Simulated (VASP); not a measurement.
# Li2MnO2 (P-3m1) in VASP: single point with r2SCAN+U

Aim: the single point of Li2MnO2 with r2SCAN+U.

All numbers are computed with VASP 6.6.1; they aren't measurements. Logs are shortened: lines on timing, memory, paths and dates and some standing lists are left out, and cuts for length are marked.

### 1 The cell of the first run

It takes space group P-3m1 (No. 164, trigonal). Conventional cell: a = 3.195 Å, b = 3.195 Å, c = 5.303 Å, α = 90.00°, β = 90.00°, γ = 120.00°. Li (site symmetry 3m) has 4 O at 1.91 to 1.99 Å and 3 Li at 2.18 Å within 2.5 Å. Mn (site symmetry -3m) has 6 O at 2.27 Å and 6 Li at 2.78 Å within 3.0 Å. Within 2.5 Å of O (site symmetry 3m) lie 4 Li at 1.91 to 1.99 Å and 3 Mn at 2.27 Å.

### 2 Single point, r2SCAN+U

File POSCAR:

```
Li2MnO2
1.0
    6.3900000000      0.0000000000      0.0000000000
   -1.5975000000      2.7669511700      0.0000000000
    0.0000000000      0.0000000000      5.3030000000
Li Mn O
4 2 4
Direct
    0.3333333300      0.3333333300      0.3910000000
    0.1666666700      0.6666666700      0.6090000000
    0.8333333300      0.3333333300      0.3910000000
    0.6666666700      0.6666666700      0.6090000000
    0.0000000000      0.0000000000      0.0000000000
    0.5000000000      0.0000000000      0.0000000000
    0.1666666700      0.6666666700      0.2490000000
    0.3333333300      0.3333333300      0.7510000000
    0.6666666700      0.6666666700      0.2490000000
    0.8333333300      0.3333333300      0.7510000000
```

File INCAR.step1:

```
ALGO = Normal ; EDIFF = 1E-4
ENCUT = 520 ; GGA = PE
ISMEAR = -1 ; LASPH = T
LCHARG = F ; LDAU = T
LDAUJ = 0 0 0 ; LDAUL = -1 2 -1
LDAUTYPE = 2 ; LDAUU = 0 2.7 0
LMAXMIX = 4 ; LREAL = F
LWAVE = T ; NBANDS = 42
NELM = 150 ; PREC = Accurate
SIGMA = 0.05
```

File INCAR.step2:

```
ALGO = Normal ; EDIFF = 1E-6
ENCUT = 520 ; ISIF = 2
ISMEAR = -1 ; ISTART = 1
LASPH = T ; LCHARG = T
LDAU = T ; LDAUJ = 0 0 0
LDAUL = -1 2 -1 ; LDAUPRINT = 1
LDAUTYPE = 2 ; LDAUU = 0 2.7 0
LELF = T ; LMAXMIX = 4
LMIXTAU = T ; LREAL = F
LVHAR = T ; LWAVE = F
METAGGA = R2SCAN ; NBANDS = 42
NELM = 150 ; PREC = Accurate
SIGMA = 0.05
```

File KPOINTS:

```
k-points
0
Gamma
  4 8 4
```

Potentials or basis: VASP PAW PBE potentials, release 64 (Li_sv, Mn_pv, O).

Launch:

```console
> cat potpaw_PBE.64/Li_sv/POTCAR potpaw_PBE.64/Mn_pv/POTCAR potpaw_PBE.64/O/POTCAR > POTCAR
> cp INCAR.step1 INCAR
> mpirun -np 1 vasp_std > vasp.out
> cp INCAR.step2 INCAR
> mpirun -np 1 vasp_std > vasp.out
```

OUTCAR:

```text
EDIFF = 1E-6
   ENCUT = 520
   ISIF = 2
   ISMEAR = -1
   ISTART = 1
   LASPH = T
   LREAL = F
   METAGGA = R2SCAN
   NELM = 150
   PREC = Accurate

 ion  position               nearest neighbor table
   1  0.333  0.333  0.391-   8 1.91   7 1.99   7 1.99   9 1.99   2 2.18   2 2.18   4 2.18   5 2.78
                             6 2.78   6 2.78
   2  0.167  0.667  0.609-   7 1.91   8 1.99   8 1.99  10 1.99   1 2.18   1 2.18   3 2.18   6 2.78
                             5 2.78   5 2.78
   3  0.833  0.333  0.391-  10 1.91   9 1.99   9 1.99   7 1.99   4 2.18   4 2.18   2 2.18   6 2.78
                             5 2.78   5 2.78
   4  0.667  0.667  0.609-   9 1.91  10 1.99  10 1.99   8 1.99   3 2.18   3 2.18   1 2.18   5 2.78
                             6 2.78   6 2.78
   5  0.000  0.000  0.000-   8 2.27   9 2.27   7 2.27  10 2.27   7 2.27  10 2.27   4 2.78   1 2.78
                             2 2.78   3 2.78   3 2.78   2 2.78
   6  0.500  0.000  0.000-   7 2.27  10 2.27   9 2.27   8 2.27   9 2.27   8 2.27   3 2.78   2 2.78
                             4 2.78   1 2.78   1 2.78   4 2.78
   7  0.167  0.667  0.249-   2 1.91   1 1.99   1 1.99   3 1.99   6 2.27   5 2.27   5 2.27
   8  0.333  0.333  0.751-   1 1.91   2 1.99   2 1.99   4 1.99   5 2.27   6 2.27   6 2.27
   9  0.667  0.667  0.249-   4 1.91   3 1.99   3 1.99   1 1.99   5 2.27   6 2.27   6 2.27
  10  0.833  0.333  0.751-   3 1.91   4 1.99   4 1.99   2 1.99   6 2.27   5 2.27   5 2.27

  Warning from LATTYP: Monoclinic adjustment (A1->A3, A2->A1, A3->A2)!
  LATTYP: Found a simple orthorhombic cell.
 ALAT       =     3.1950000043
 B/A-ratio  =     1.6597809055
 C/A-ratio  =     1.7320508060

  Lattice vectors:

 A1 = (  -1.5975000000,   2.7669511700,   0.0000000000)
 A2 = (   0.0000000000,   0.0000000000,   5.3030000000)
 A3 = (   4.7925000000,   2.7669511700,   0.0000000000)

Analysis of symmetry for initial positions (statically):
=====================================================================
 Subroutine PRICEL returns following result:

  LATTYP: Found a hexagonal cell.
 ALAT       =     3.1950000000
 C/A-ratio  =     1.6597809077

  Lattice vectors:

 A1 = (   3.1950000000,   0.0000000000,   0.0000000000)
 A2 = (  -1.5975000000,   2.7669511700,   0.0000000000)
 A3 = (   0.0000000000,   0.0000000000,   5.3030000000)

   2 primitive cells build up your supercell.

 Routine SETGRP: Setting up the symmetry group for a
 simple orthorhombic supercell.

 Subroutine GETGRP returns: Found  4 space group operations
 (whereof  4 operations were pure point group operations)
 out of a pool of  8 trial point group operations.

The static configuration has the point symmetry C_2h.

Analysis of symmetry for dynamics (positions and initial velocities):
=====================================================================
 Subroutine PRICEL returns following result:

  LATTYP: Found a hexagonal cell.
 ALAT       =     3.1950000000
 C/A-ratio  =     1.6597809077

  Lattice vectors:

 A1 = (   3.1950000000,   0.0000000000,   0.0000000000)
 A2 = (  -1.5975000000,   2.7669511700,   0.0000000000)
 A3 = (   0.0000000000,   0.0000000000,   5.3030000000)

   2 primitive cells build up your supercell.

 Routine SETGRP: Setting up the symmetry group for a
 simple orthorhombic supercell.

 Subroutine GETGRP returns: Found  4 space group operations
 (whereof  4 operations were pure point group operations)
 out of a pool of  8 trial point group operations.

[... 150 lines left out ...]

spin component  1

  0.5485  0.0000  0.0003  0.4005 -0.0001
  0.0000  0.4555  0.0001  0.0001  0.4005
  0.0003  0.0001  0.5121  0.0002  0.0002
  0.4005  0.0001  0.0002  0.4556  0.0000
 -0.0001  0.4005  0.0002  0.0000  0.5486

spin component  2

  0.5485  0.0000  0.0003  0.4005 -0.0001
  0.0000  0.4555  0.0001  0.0001  0.4005
  0.0003  0.0001  0.5121  0.0002  0.0002
  0.4005  0.0001  0.0002  0.4556  0.0000
 -0.0001  0.4005  0.0002  0.0000  0.5486

 occupancies and eigenvectors

  o =  0.0988  v =  0.3325  0.6468  0.0000 -0.3734 -0.5759  0.0000  0.0000  0.0000  0.0000  0.0000      0.0000  0.0000  0.0000  0.0000  0.0000  0.0000  0.0000  0.0000  0.0000  0.0000
  o =  0.0988  v =  0.0000  0.0000  0.0000  0.0000  0.0000  0.3325  0.6468  0.0000 -0.3734 -0.5759      0.0000  0.0000  0.0000  0.0000  0.0000  0.0000  0.0000  0.0000  0.0000  0.0000
  o =  0.0988  v =  0.5761 -0.3733 -0.0000 -0.6466  0.3326  0.0000  0.0000  0.0000  0.0000  0.0000      0.0000  0.0000  0.0000  0.0000  0.0000  0.0000  0.0000  0.0000  0.0000  0.0000
  o =  0.0988  v =  0.0000  0.0000  0.0000  0.0000  0.0000  0.5761 -0.3733 -0.0000 -0.6466  0.3326      0.0000  0.0000  0.0000  0.0000  0.0000  0.0000  0.0000  0.0000  0.0000  0.0000
  o =  0.5121  v =  0.0000  0.0000  0.0000  0.0000  0.0000 -0.0007 -0.0004  1.0000 -0.0006 -0.0004      0.0000  0.0000  0.0000  0.0000  0.0000  0.0000  0.0000  0.0000  0.0000  0.0000
  o =  0.5121  v = -0.0007 -0.0004  1.0000 -0.0006 -0.0004  0.0000  0.0000  0.0000  0.0000  0.0000      0.0000  0.0000  0.0000  0.0000  0.0000  0.0000  0.0000  0.0000  0.0000  0.0000
  o =  0.9053  v =  0.0000  0.0000  0.0000  0.0000  0.0000  0.3734 -0.5759  0.0000  0.3325 -0.6468      0.0000  0.0000  0.0000  0.0000  0.0000  0.0000  0.0000  0.0000  0.0000  0.0000
  o =  0.9053  v =  0.3734 -0.5759  0.0000  0.3325 -0.6468  0.0000  0.0000  0.0000  0.0000  0.0000      0.0000  0.0000  0.0000  0.0000  0.0000  0.0000  0.0000  0.0000  0.0000  0.0000
  o =  0.9053  v = -0.6466 -0.3326 -0.0011 -0.5761 -0.3734  0.0000  0.0000  0.0000  0.0000  0.0000      0.0000  0.0000  0.0000  0.0000  0.0000  0.0000  0.0000  0.0000  0.0000  0.0000
  o =  0.9053  v =  0.0000  0.0000  0.0000  0.0000  0.0000 -0.6466 -0.3326 -0.0011 -0.5761 -0.3734      0.0000  0.0000  0.0000  0.0000  0.0000  0.0000  0.0000  0.0000  0.0000  0.0000

atom =   6  type =  2  l = 2

 onsite density matrix

spin component  1

  0.5485  0.0000  0.0003  0.4005 -0.0001
  0.0000  0.4555  0.0001  0.0001  0.4005
  0.0003  0.0001  0.5121  0.0002  0.0002
  0.4005  0.0001  0.0002  0.4556  0.0000
 -0.0001  0.4005  0.0002  0.0000  0.5486

spin component  2

  0.5485  0.0000  0.0003  0.4005 -0.0001
  0.0000  0.4555  0.0001  0.0001  0.4005
  0.0003  0.0001  0.5121  0.0002  0.0002
  0.4005  0.0001  0.0002  0.4556  0.0000
 -0.0001  0.4005  0.0002  0.0000  0.5486

 occupancies and eigenvectors

  o =  0.0988  v =  0.3325  0.6468  0.0000 -0.3734 -0.5759  0.0000  0.0000  0.0000  0.0000  0.0000      0.0000  0.0000  0.0000  0.0000  0.0000  0.0000  0.0000  0.0000  0.0000  0.0000
  o =  0.0988  v =  0.0000  0.0000  0.0000  0.0000  0.0000  0.3325  0.6468  0.0000 -0.3734 -0.5759      0.0000  0.0000  0.0000  0.0000  0.0000  0.0000  0.0000  0.0000  0.0000  0.0000
  o =  0.0988  v =  0.5761 -0.3733 -0.0000 -0.6466  0.3326  0.0000  0.0000  0.0000  0.0000  0.0000      0.0000  0.0000  0.0000  0.0000  0.0000  0.0000  0.0000  0.0000  0.0000  0.0000
  o =  0.0988  v =  0.0000  0.0000  0.0000  0.0000  0.0000  0.5761 -0.3733 -0.0000 -0.6466  0.3326      0.0000  0.0000  0.0000  0.0000  0.0000  0.0000  0.0000  0.0000  0.0000  0.0000
  o =  0.5121  v =  0.0000  0.0000  0.0000  0.0000  0.0000 -0.0007 -0.0004  1.0000 -0.0006 -0.0004      0.0000  0.0000  0.0000  0.0000  0.0000  0.0000  0.0000  0.0000  0.0000  0.0000
  o =  0.5121  v = -0.0007 -0.0004  1.0000 -0.0006 -0.0004  0.0000  0.0000  0.0000  0.0000  0.0000      0.0000  0.0000  0.0000  0.0000  0.0000  0.0000  0.0000  0.0000  0.0000  0.0000
  o =  0.9053  v =  0.0000  0.0000  0.0000  0.0000  0.0000  0.3734 -0.5759  0.0000  0.3325 -0.6468      0.0000  0.0000  0.0000  0.0000  0.0000  0.0000  0.0000  0.0000  0.0000  0.0000
  o =  0.9053  v =  0.3734 -0.5759  0.0000  0.3325 -0.6468  0.0000  0.0000  0.0000  0.0000  0.0000      0.0000  0.0000  0.0000  0.0000  0.0000  0.0000  0.0000  0.0000  0.0000  0.0000
  o =  0.9053  v = -0.6466 -0.3326 -0.0011 -0.5761 -0.3734  0.0000  0.0000  0.0000  0.0000  0.0000      0.0000  0.0000  0.0000  0.0000  0.0000  0.0000  0.0000  0.0000  0.0000  0.0000
  o =  0.9053  v =  0.0000  0.0000  0.0000  0.0000  0.0000 -0.6466 -0.3326 -0.0011 -0.5761 -0.3734      0.0000  0.0000  0.0000  0.0000  0.0000  0.0000  0.0000  0.0000  0.0000  0.0000

 number of electron      62.0000013 magnetization

 Free energy of the ion-electron system (eV)
  ---------------------------------------------------
  ext. energy  EPLUGINS =         0.00000000
  ---------------------------------------------------
  free energy    TOTEN  =       -72.23444233 eV

  energy without entropy =      -72.13342393  energy(sigma->0) =      -72.18393313

 E-fermi :   4.8310     XC(G=0): -11.3749

 val. band max:        4.8309510047   @ k =  -0.2500   0.2500   0.5000
 cond. band min:       4.8329729579   @ k =   0.5000   0.3750   0.2500
 fundamental gap:      0.0020219532
 Fermi energy:         4.8309521481

 k-point     1 :       0.0000    0.0000    0.0000
  band No.  band energies     occupation
      1     -44.6501      2.00000
      2     -44.6433      2.00000
      3     -44.2759      2.00000
      4     -44.2432      2.00000
      5     -44.2346      2.00000
      6     -44.2332      2.00000
[... 1069 lines left out ...]
     41      14.1938      0.00000
     42      14.5910      0.00000

 [... further k-points ...]

------------------------ aborting loop because EDIFF is reached ----------------------------------------

  FORCE on cell =-STRESS in cart. coord.  units (eV):
  Direction    XX          YY          ZZ          XY          YZ          ZX
  --------------------------------------------------------------------------------------
  -------------------------------------------------------------------------------------
  Total       -9.6956040     -9.6896294    -10.1780746     -0.0051742     -0.0000909     -0.0001543
  in kB     -165.6767143   -165.5746211   -173.9210827     -0.0884158     -0.0015524     -0.0026372
  external PRESSURE =    -168.3908060 kB  Pullay stress =       0.0000000 kB

 VOLUME and BASIS-vectors are now :
 -----------------------------------------------------------------------------
  energy-cutoff  :      520.00
  volume of cell :       93.76
      direct lattice vectors                 reciprocal lattice vectors
     6.390000000  0.000000000  0.000000000     0.156494523  0.090352155  0.000000000
    -1.597500000  2.766951170  0.000000000     0.000000000  0.361408619  0.000000000
     0.000000000  0.000000000  5.303000000     0.000000000  0.000000000  0.188572506

 POSITION                                       TOTAL-FORCE (eV/Angst)
 -----------------------------------------------------------------------------------
      1.59750      0.92232      2.07347         0.000024      0.000014     -1.258725
      0.00000      1.84463      3.22953        -0.000024     -0.000014      1.258725
      4.79250      0.92232      2.07347         0.000024      0.000014     -1.258725
      3.19500      1.84463      3.22953        -0.000024     -0.000014      1.258725
      0.00000      0.00000      0.00000         0.000000      0.000000      0.000000
      3.19500      0.00000      0.00000         0.000000      0.000000      0.000000
      0.00000      1.84463      1.32045         0.000174      0.000100     -0.803581
      1.59750      0.92232      3.98255        -0.000174     -0.000100      0.803581
      3.19500      1.84463      1.32045         0.000174      0.000100     -0.803581
      4.79250      0.92232      3.98255        -0.000174     -0.000100      0.803581
 -----------------------------------------------------------------------------------
    total drift:                                0.000000      0.000000      0.000000

  FREE ENERGIE OF THE ION-ELECTRON SYSTEM (eV)
  ---------------------------------------------------
  free  energy   TOTEN  =       -72.2344423315 eV

  energy  without entropy=      -72.1334239342  energy(sigma->0) =      -72.18393313
```

Wall time 21 min (1 thread of Intel Xeon 8259CL, shared host); peak memory 0.31 GiB.

What came out:

```
Free energy            : -72.2344 eV
Largest force          : 1.259 eV/Å
Band gap on the k mesh : zero (bands 31 and 32 overlap by 0.22 eV)
```

Forces on the atoms (eV/Å):
```
Li   0.000  0.000 -1.259
Li   0.000  0.000  1.259
Li   0.000  0.000 -1.259
Li   0.000  0.000  1.259
Mn   0.000  0.000  0.000
Mn   0.000  0.000  0.000
O    0.000  0.000 -0.804
O    0.000  0.000  0.804
O    0.000  0.000 -0.804
O    0.000  0.000  0.804
```

Eigenvalues of the final occupation matrices:
```tsv
site	spin	trace	eigenvalues
site 5 d	1	2.52	0.10 0.10 0.51 0.91 0.91
site 5 d	2	2.52	0.10 0.10 0.51 0.91 0.91
site 6 d	1	2.52	0.10 0.10 0.51 0.91 0.91
site 6 d	2	2.52	0.10 0.10 0.51 0.91 0.91
```

Caveat: the cutoff is under 1.25 times the usual one of these potentials, so pressure, stress and relaxed cells hold a basis-set (Pulay) error; the PAW data sets were made with another functional, which shifts forces and pressure a little; the run has no spin polarisation; U without spin polarisation on a metal has little footing. Spin polarisation is off, so any magnetic state and its effect on volume and gap are missing.
